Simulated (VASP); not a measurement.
# G0W0 gap of GaN against strain

How does the quasiparticle gap of GaN follow strain, and does the starting functional get the slope right? The cell is of the zinc-blende type, one of the forms listed for this formula. The start is a computed cell from the Materials Project.

Program: VASP 6.6.1. Level of theory: PBE; plane waves and PAW (Ga_d_GW, N_GW), in the first sound run; inputs show where later runs differ. Results are calculated unless marked as measured.

## (1) The structure

Symmetry: F-43m, No. 216, cubic system. The conventional cell has a = 4.507 Å, b = 4.507 Å, c = 4.507 Å, α = 90.00°, β = 90.00°, γ = 90.00°. Nearest to Ga lie 4 N at 1.95 Å. Nearest to N lie 4 Ga at 1.95 Å. Farther neighbours and most contacts between anions are not listed.

## (2) Ground state

The orbitals come from a self-consistent PBE run with a tight EDIFF and a narrow smearing. KPOINTS_OPT adds the bands along a path, which shows whether the mesh holds the band edges.

INCAR

```
SYSTEM = GaN
PREC = Accurate
ENCUT = 450
EDIFF = 1E-08
NELM = 100
ISMEAR = 0
SIGMA = 0.01
LREAL = .FALSE.
ALGO = Normal
GGA = PE
NBANDS = 15
LORBIT = 11
LWAVE = .TRUE.
LCHARG = .FALSE.
KPAR = 8
```

POSCAR

```
GaN
1.0
    0.0000000000      2.2535006075      2.2535006075
    2.2535006075      0.0000000000      2.2535006075
    2.2535006075      2.2535006075      0.0000000000
Ga N
1 1
Direct
    0.0000000000      0.0000000000      0.0000000000
    0.2500000000      0.2500000000      0.2500000000
```

KPOINTS

```
Automatic mesh
0
Gamma
6 6 6
0 0 0
```

KPOINTS_OPT

```
Line mode
12
Line-mode
Reciprocal
  0.00000000   0.00000000   0.00000000 GAMMA
  0.50000000   0.00000000   0.50000000 X

  0.50000000   0.00000000   0.50000000 X
  0.50000000   0.25000000   0.75000000 W

  0.50000000   0.25000000   0.75000000 W
  0.37500000   0.37500000   0.75000000 K

  0.37500000   0.37500000   0.75000000 K
  0.00000000   0.00000000   0.00000000 GAMMA

  0.00000000   0.00000000   0.00000000 GAMMA
  0.50000000   0.50000000   0.50000000 L

  0.50000000   0.50000000   0.50000000 L
  0.62500000   0.25000000   0.62500000 U

  0.62500000   0.25000000   0.62500000 U
  0.50000000   0.25000000   0.75000000 W

  0.50000000   0.25000000   0.75000000 W
  0.50000000   0.50000000   0.50000000 L

  0.50000000   0.50000000   0.50000000 L
  0.37500000   0.37500000   0.75000000 K

  0.62500000   0.25000000   0.62500000 U
  0.50000000   0.00000000   0.50000000 X
```

Potentials, in the order of the species: Ga_d_GW and N_GW (PBE family, release 64).

Command:

```console
$ mpirun -np 8 vasp_std
```

Log:

```text
[banner, memory and clock lines left out]
running    8 mpi-ranks, on    1 nodes
 distrk:  each k-point on    1 cores,    8 groups
 distr:  one band on    1 cores,    1 groups

 POSCAR found type information on POSCAR GaN
 POSCAR found :  2 types and       2 ions
|                                                                             |
|           W    W    AA    RRRRR   N    N  II  N    N   GGGG   !!!           |
|           W    W   A  A   R    R  NN   N  II  NN   N  G    G  !!!           |
|           W    W  A    A  R    R  N N  N  II  N N  N  G       !!!           |
|           W WW W  AAAAAA  RRRRR   N  N N  II  N  N N  G  GGG   !            |
|           WW  WW  A    A  R   R   N   NN  II  N   NN  G    G                |
|           W    W  A    A  R    R  N    N  II  N    N   GGGG   !!!           |
|                                                                             |
|     For optimal performance we recommend to set                             |
|       NCORE = 2 up to number-of-cores-per-socket                            |
|     NCORE specifies how many cores store one orbital (NPAR=cpu/NCORE).      |
|     This setting can greatly improve the performance of VASP for DFT.       |
|     The default, NCORE=1 might be grossly inefficient on modern             |
|     multi-core architectures or massively parallel machines. Do your        |
|     Unfortunately you need to use the default for GW and RPA                |
|     calculations (for HF NCORE is supported but not extensively tested      |
|     yet).                                                                   |
|                                                                             |

 LDA part: xc-table for (Slater+PW92), standard interpolation
 POSCAR, INCAR and KPOINTS ok, starting setup
 FFT: planning ... GRIDC
 FFT: planning ... GRID_SOFT
 FFT: planning ... GRID
 WAVECAR not read
 entering main loop
       N       E                     dE             d eps       ncg     rms          rms(c)
DAV:   1     0.129130192007E+03    0.12913E+03   -0.10487E+04   512   0.172E+03
DAV:   2    -0.539176616831E+01   -0.13452E+03   -0.12777E+03   550   0.379E+02
DAV:   3    -0.139605240025E+02   -0.85688E+01   -0.85308E+01   571   0.108E+02
DAV:   4    -0.141272555727E+02   -0.16673E+00   -0.16671E+00   614   0.167E+01
DAV:   5    -0.141318769756E+02   -0.46214E-02   -0.46214E-02   586   0.274E+00    0.111E+01
DAV:   6    -0.121335985117E+02    0.19983E+01   -0.53674E+00   734   0.485E+01    0.518E+00
DAV:   7    -0.121312578925E+02    0.23406E-02   -0.28657E-01   613   0.904E+00    0.321E+00
DAV:   8    -0.121266622238E+02    0.45957E-02   -0.50277E-02   522   0.350E+00    0.381E-01
DAV:   9    -0.121250141718E+02    0.16481E-02   -0.64312E-03   776   0.226E+00    0.725E-02
DAV:  10    -0.121252510953E+02   -0.23692E-03   -0.70942E-04   559   0.527E-01    0.236E-02
DAV:  11    -0.121252359863E+02    0.15109E-04   -0.73292E-05   791   0.210E-01    0.728E-03
DAV:  12    -0.121252375988E+02   -0.16125E-05   -0.77406E-06   529   0.342E-02    0.308E-03
DAV:  13    -0.121252374437E+02    0.15505E-06   -0.56197E-07   719   0.103E-02    0.367E-04
DAV:  14    -0.121252374482E+02   -0.44211E-08   -0.20364E-08   506   0.219E-03
   1 F= -.12125237E+02 E0= -.12125237E+02  d E =-.790206E-14
 Start KPOINTS_OPT (optional k-point list driver)
k-point batch [1-16\120]
       N       E                     dE             ncg
DAV:   1     0.887072708991E+03   -0.66224E+04      528
DAV:   2    -0.121206415121E+04   -0.20991E+04      557
DAV:   3    -0.135117612377E+04   -0.13911E+03      606
DAV:   4    -0.135377131689E+04   -0.25952E+01      634
DAV:   5    -0.135384679999E+04   -0.75483E-01      629
DAV:   6    -0.135385056453E+04   -0.37645E-02      699
DAV:   7    -0.135385066218E+04   -0.97650E-04      689
DAV:   8    -0.135385066616E+04   -0.39816E-05      675
DAV:   9    -0.135385066632E+04   -0.15525E-06      531
DAV:  10    -0.135385066632E+04   -0.22733E-08      506
[...]
k-point batch [113-120\120]
       N       E                     dE             ncg
DAV:   1     0.609231824629E+04   -0.57481E+04      280
DAV:   2     0.519981891683E+04   -0.89250E+03      317
DAV:   3     0.515325395519E+04   -0.46565E+02      282
DAV:   4     0.515239534268E+04   -0.85861E+00      324
DAV:   5     0.515236579885E+04   -0.29544E-01      298
DAV:   6     0.515236440733E+04   -0.13915E-02      356
DAV:   7     0.515236436865E+04   -0.38681E-04      320
DAV:   8     0.515236436764E+04   -0.10147E-05      362
DAV:   9     0.515236436756E+04   -0.71698E-07      255
DAV:  10     0.515236436756E+04   -0.12978E-08      260
 writing wavefunctions
```

Run time: 2.8 s. Hardware: 8 MPI ranks of Intel Xeon 6975P-C (Granite Rapids), shared host; peak memory 1.1 GiB.

The logs omit lines about the potential files and the build; timing stands in the text.

OUTCAR, selected parts (step 2):

```text
ion  position               nearest neighbor table
   1  0.000  0.000  0.000-   2 1.95   2 1.95   2 1.95   2 1.95
   2  0.250  0.250  0.250-   1 1.95   1 1.95   1 1.95   1 1.95

  LATTYP: Found a face centered cubic cell.
 ALAT       =     4.5070012150

 Subroutine GETGRP returns: Found 24 space group operations
 (whereof 24 operations were pure point group operations)

The static configuration has the point symmetry T_d .

 Found     16 irreducible k-points:

   k-points           NKPTS =     16   k-points in BZ     NKDIM =     16   number of bands    NBANDS=     15

   dimension x,y,z NGX =    24 NGY =   24 NGZ =   24
   dimension x,y,z NGXF=    48 NGYF=   48 NGZF=   48

   ENCUT  =  450.0 eV  33.07 Ry    5.75 a.u.   5.51  5.51  5.51*2*pi/ulx,y,z

   NELECT =      18.0000    total number of electrons

 k-points in reciprocal lattice and weights: Automatic mesh
   0.00000000  0.00000000  0.00000000       0.005
   0.16666667  0.00000000  0.00000000       0.037
   0.33333333  0.00000000  0.00000000       0.037
   0.50000000  0.00000000  0.00000000       0.019
   0.16666667  0.16666667  0.00000000       0.028
   0.33333333  0.16666667  0.00000000       0.111
   0.50000000  0.16666667  0.00000000       0.111
  -0.33333333  0.16666667  0.00000000       0.111
  -0.16666667  0.16666667  0.00000000       0.056
[...]
-0.33333333  0.33333333  0.16666667       0.111
  -0.33333333  0.50000000  0.16666667       0.056

 average (electrostatic) potential at core
       1 -63.7274       2 -61.4092

 E-fermi :   5.1457

 k-point     1 :       0.0000    0.0000    0.0000
  band No.  band energies     occupation
    ...
      5      -8.0769      2.00000
      6      -8.0769      2.00000
      7       5.0978      2.00000
      8       5.0978      2.00000
      9       5.0978      2.00000
     10       6.8203      0.00000
     11      15.3897      0.00000
     12      15.3897      0.00000
     13      15.3897      0.00000
     14      22.7158      0.00000
    ...

 k-point     2 :       0.1667    0.0000    0.0000
  band No.  band energies     occupation
    ...
      5      -8.0783      2.00000
      6      -8.0783      2.00000
      7       2.8138      2.00000
      8       4.8276      2.00000
      9       4.8276      2.00000
     10       8.4316      0.00000
     11      14.3525      0.00000
     12      15.7452      0.00000
     13      15.7452      0.00000
     14      21.8701      0.00000
    ...

 k-point     3 :       0.3333    0.0000    0.0000
  band No.  band energies     occupation
    ...
      5      -8.0561      2.00000
      6      -7.5924      2.00000
      7      -0.2621      2.00000
      8       4.3496      2.00000
      9       4.3496      2.00000
     10       9.5607      0.00000
     11      13.7371      0.00000
     12      15.7162      0.00000
     13      15.7162      0.00000
     14      20.7182      0.00000
    ...

  Total        0.4962137      0.4962137      0.4962137     -0.0000000     -0.0000000     -0.0000000
  in kB       34.7357180     34.7357180     34.7357180     -0.0000000     -0.0000000     -0.0000000
  external PRESSURE =      34.7357180 kB  Pullay stress =       0.0000000 kB

  energy-cutoff  :      450.00
  volume of cell :       22.89
      direct lattice vectors                 reciprocal lattice vectors
     0.000000000  2.253500607  2.253500607    -0.221877020  0.221877020  0.221877020
     2.253500607  0.000000000  2.253500607     0.221877020 -0.221877020  0.221877020
     2.253500607  2.253500607  0.000000000     0.221877020  0.221877020 -0.221877020

 POSITION                                       TOTAL-FORCE (eV/Angst)
 -----------------------------------------------------------------------------------
      0.00000      0.00000      0.00000        -0.000000     -0.000000     -0.000000
      1.12675      1.12675      1.12675         0.000000      0.000000      0.000000
 -----------------------------------------------------------------------------------
    total drift:                                0.000016      0.000016      0.000016

  FREE ENERGIE OF THE ION-ELECTRON SYSTEM (eV)
  ---------------------------------------------------
  free  energy   TOTEN  =       -12.1252374482 eV

  energy  without entropy=      -12.1252374482  energy(sigma->0) =      -12.12523745

 total charge
# of ion       s       p       d       tot
------------------------------------------
    1        0.781   0.899  10.127  11.807
    2        1.200   2.453   0.000   3.653
--------------------------------------------------
tot          1.981   3.351  10.127  15.460

[... 3 further parts left out ...]
```

Numbers from this step:

```
free energy (TOTEN)               : -12.13 eV
Fermi energy                      : 5.146 eV
pressure                          : 3.474 GPa
least gap on mesh and path        : 1.722 eV
least direct gap on mesh and path : 1.722 eV
```

The highest empty bands on the path are converged less tightly, to about 0.1 eV. The electronic bands at the labelled points (eV, zero at the valence-band top; v1 is the highest filled band, c1 the lowest empty one):

```
          point     v3     v2     v1    c1     c2
              Γ   0.00   0.00   0.00  1.72  10.29
0.45 of the way  -3.08  -1.29  -1.29  4.48   7.62
              X  -6.13  -2.70  -2.70  3.34   6.66
0.55 of the way  -5.91  -3.27  -3.25  4.77   7.59
              W  -5.70  -3.69  -3.64  6.22   8.39
0.45 of the way  -5.78  -4.07  -2.87  5.72   8.07
              K  -5.87  -4.25  -2.17  4.99   7.86
0.55 of the way  -3.82  -1.80  -0.42  4.86   8.63
              Γ   0.00   0.00   0.00  1.72  10.29
0.45 of the way  -3.43  -0.45  -0.45  3.89   8.87
              L  -7.04  -0.97  -0.97  4.64   8.73
0.45 of the way  -6.64  -2.49  -1.37  5.92   7.49
              U  -5.87  -4.25  -2.17  4.99   7.86
0.55 of the way  -5.78  -4.07  -2.87  5.72   8.07
              W  -5.70  -3.69  -3.64  6.22   8.39
0.45 of the way  -6.31  -3.22  -1.92  6.77   6.97
              L  -7.04  -0.97  -0.97  4.64   8.73
0.55 of the way  -6.48  -2.96  -1.52  6.05   7.41
              K  -5.87  -4.25  -2.17  4.99   7.86
      jump to U  -5.87  -4.25  -2.17  4.99   7.86
0.45 of the way  -6.02  -3.44  -2.53  4.02   7.19
              X  -6.13  -2.70  -2.70  3.34   6.66
```

Of the projections kept (Ga, N), the largest for each band there; the rest of the weight can lie on other orbitals:

```
point       v3      v2      v1       c1       c2
    Γ   N 0.78  N 0.78  N 0.78   N 0.58  Ga 0.99
    X  Ga 0.63  N 0.65  N 0.65  Ga 0.81  Ga 0.82
    W  Ga 0.62  N 0.60  N 0.58   N 0.56  Ga 0.51
    K  Ga 0.62  N 0.57  N 0.67  Ga 0.75  Ga 0.51
    Γ   N 0.78  N 0.78  N 0.78   N 0.58  Ga 0.99
    L  Ga 0.60  N 0.73  N 0.73  Ga 0.69   N 0.78
```

The electronic bands as a text plot (rows in eV, shown from -7.0 to 6.7 only):

```
    6.4 |        +   ++   + +                     ++++
    5.8 |              +     +              ++   +    +   +++
    5.2 |           +   ++                 +  +++      +     +
    4.7 |    +                +        ++++             ++    +
    4.1 |   + ++   +                  +                        +
    3.5 |  +    +++            +     +                          +
    3.0 | +                     +   +
    2.4 |                          +
    1.8 |+                       ++
    1.2 |
    0.7 |
    0.1 |*                     *****
   -0.5 |***                 *****  ****
   -1.0 | * *              **   *  *    ****           ****
   -1.6 |  * *            *   *     *      ***       ***   **
   -2.2 |   * **        **   * *              **    * *   *  **
   -2.8 |       ****   *             *      *   *  * *     *   **
   -3.3 |           * *     *                *   *  *          *
   -3.9 |    *       ***  **  *               * ****        * *
   -4.5 |     *         **   *        *        *             *
   -5.0 |      *            *          *
   -5.6 |       *   ********                   *****         *
   -6.2 |        ***                    *    **     *       * ***
   -6.8 |                                ****        *******
         Γ       X    W  K        Γ      L     U  W     L   K|U X
```

The cell has a gap of 1.72 eV on mesh and path and a pressure of +3.5 GPa, which holds the misfit of the given cell and coordinates with this functional, and any error of cutoff, mesh and data sets. Spin-orbit coupling is left out, which can shift or reorder these edges.

## (3) Empty bands

The next step needs empty bands that the ground-state run didn't converge, so the Hamiltonian is diagonalised exactly for NBANDS bands, in a single step. LOPTICS writes the k-derivatives of the orbitals (WAVEDER), which give the long-wavelength limit of the screening.

INCAR

```
SYSTEM = GaN
PREC = Accurate
ENCUT = 450
ISMEAR = 0
SIGMA = 0.01
LREAL = .FALSE.
GGA = PE
NBANDS = 96
ALGO = Exact
NELM = 1
LWAVE = .TRUE.
LCHARG = .FALSE.
LOPTICS = .TRUE.
NEDOS = 1000
CSHIFT = 0.1
```

POSCAR is that of step 2.

KPOINTS is that of step 2.

Command:

```console
$ mpirun -np 8 vasp_std
```

Log:

```text
[banner, memory and clock lines left out]
running    8 mpi-ranks, on    1 nodes
 distrk:  each k-point on    8 cores,    1 groups
 distr:  one band on    1 cores,    8 groups

 POSCAR found type information on POSCAR GaN
 POSCAR found :  2 types and       2 ions
 [... a notice as in an earlier step ...]

 LDA part: xc-table for (Slater+PW92), standard interpolation
 found WAVECAR, reading the header
  number of bands has changed, file:    15 present:    96
  trying to continue reading WAVECAR, but it might fail
 POSCAR, INCAR and KPOINTS ok, starting setup
 FFT: planning ... GRIDC
 FFT: planning ... GRID_SOFT
 FFT: planning ... GRID
 reading WAVECAR
 random initialization beyond band           15
 the WAVECAR file was read successfully
 initial charge from wavefunction
 entering main loop
       N       E                     dE             d eps       ncg     rms          rms(c)
DIA:   1    -0.121252374664E+02   -0.12125E+02    0.00000E+00     0   0.000E+00
   1 F= -.12125237E+02 E0= -.12125237E+02  d E =-.620728E-15
 writing wavefunctions
 optical routines
 imaginary and real dielectric function
 recalculating local potential from charge density
 direction            1
 direction            2
 direction            3
```

Elapsed: 2.2 s, on 8 MPI ranks; peak memory 0.95 GiB.

OUTCAR, selected parts (step 3):

```text
The static configuration has the point symmetry T_d .

 Found     16 irreducible k-points:

   k-points           NKPTS =     16   k-points in BZ     NKDIM =     16   number of bands    NBANDS=     96

   NELECT =      18.0000    total number of electrons

 E-fermi :   5.1483

 k-point     2 :       0.1667    0.0000    0.0000
  band No.  band energies     occupation
    ...
      5      -8.0783      2.00000
      6      -8.0783      2.00000
      7       2.8139      2.00000
      8       4.8276      2.00000
      9       4.8276      2.00000
     10       8.4316      0.00000
     11      14.3525      0.00000
     12      15.7452      0.00000
     13      15.7452      0.00000
     14      21.8684      0.00000
    ...

 k-point     4 :       0.5000    0.0000    0.0000
  band No.  band energies     occupation
    ...
      5      -8.0300      2.00000
      6      -6.8146      2.00000
      7      -1.9406      2.00000
      8       4.1320      2.00000
      9       4.1320      2.00000
     10       9.7337      0.00000
     11      13.8240      0.00000
     12      15.4448      0.00000
     13      15.4448      0.00000
     14      20.7233      0.00000
    ...

  Total        0.4963980      0.4963980      0.4963980      0.0000000      0.0000000      0.0000000
  in kB       34.7486241     34.7486241     34.7486241      0.0000000      0.0000000      0.0000000
  external PRESSURE =      34.7486241 kB  Pullay stress =       0.0000000 kB

 POSITION                                       TOTAL-FORCE (eV/Angst)
 -----------------------------------------------------------------------------------
      0.00000      0.00000      0.00000         0.000000      0.000000      0.000000
      1.12675      1.12675      1.12675        -0.000000     -0.000000     -0.000000
 -----------------------------------------------------------------------------------
    total drift:                                0.000016      0.000016      0.000016

  FREE ENERGIE OF THE ION-ELECTRON SYSTEM (eV)
  ---------------------------------------------------
  free  energy   TOTEN  =       -12.1252374664 eV

  energy  without entropy=      -12.1252374664  energy(sigma->0) =      -12.12523747

 plasma frequency squared (from intraband transitions) (eV^2)
  --------------------------------------------------------------------------------------
       0.000       0.000       0.000
       0.000       0.000       0.000
      -0.000       0.000       0.000

[... 10 parts as in an earlier step ...]

[... 2 further parts left out ...]
```

The gap is read on the k-mesh alone, so it is an upper bound where the band edges lie off the mesh.

A gap read on the k-mesh alone can miss the band edges.

This step gave:

| Quantity | Value |
| --- | --- |
| gap on the k-mesh | 1.722 eV |
| least direct gap on the k-mesh | 1.722 eV |

WAVECAR now holds 96 bands for 18 electrons. Its independent-particle dielectric tensor has xx, yy, zz = 7.0, 7.0, 7.0 on this mesh, which isn't tested for convergence in mesh or bands and lacks local fields.

(Part 1 of 4 ends here.)

[Lines on the potential files, build, host, timing and source positions are cut from VASP's logs without a mark.]

[Logs are printed without paths, hosts, clocks, repeated set-up lines and the standing remarks that a program may print on its own settings, such as how far it seeks lower states.]

[Hosts, paths, dates, database ids (printed as entryN), source tags and the programs' standing remarks are cut or masked in the printed files.]

[Pressures printed for these runs are not shown converged in the cutoff: they can be off by several GPa and have the wrong sign.]

[In band tables of VASP the shares of atoms and orbitals are scaled to a sum of 1 inside the atoms' spheres.]
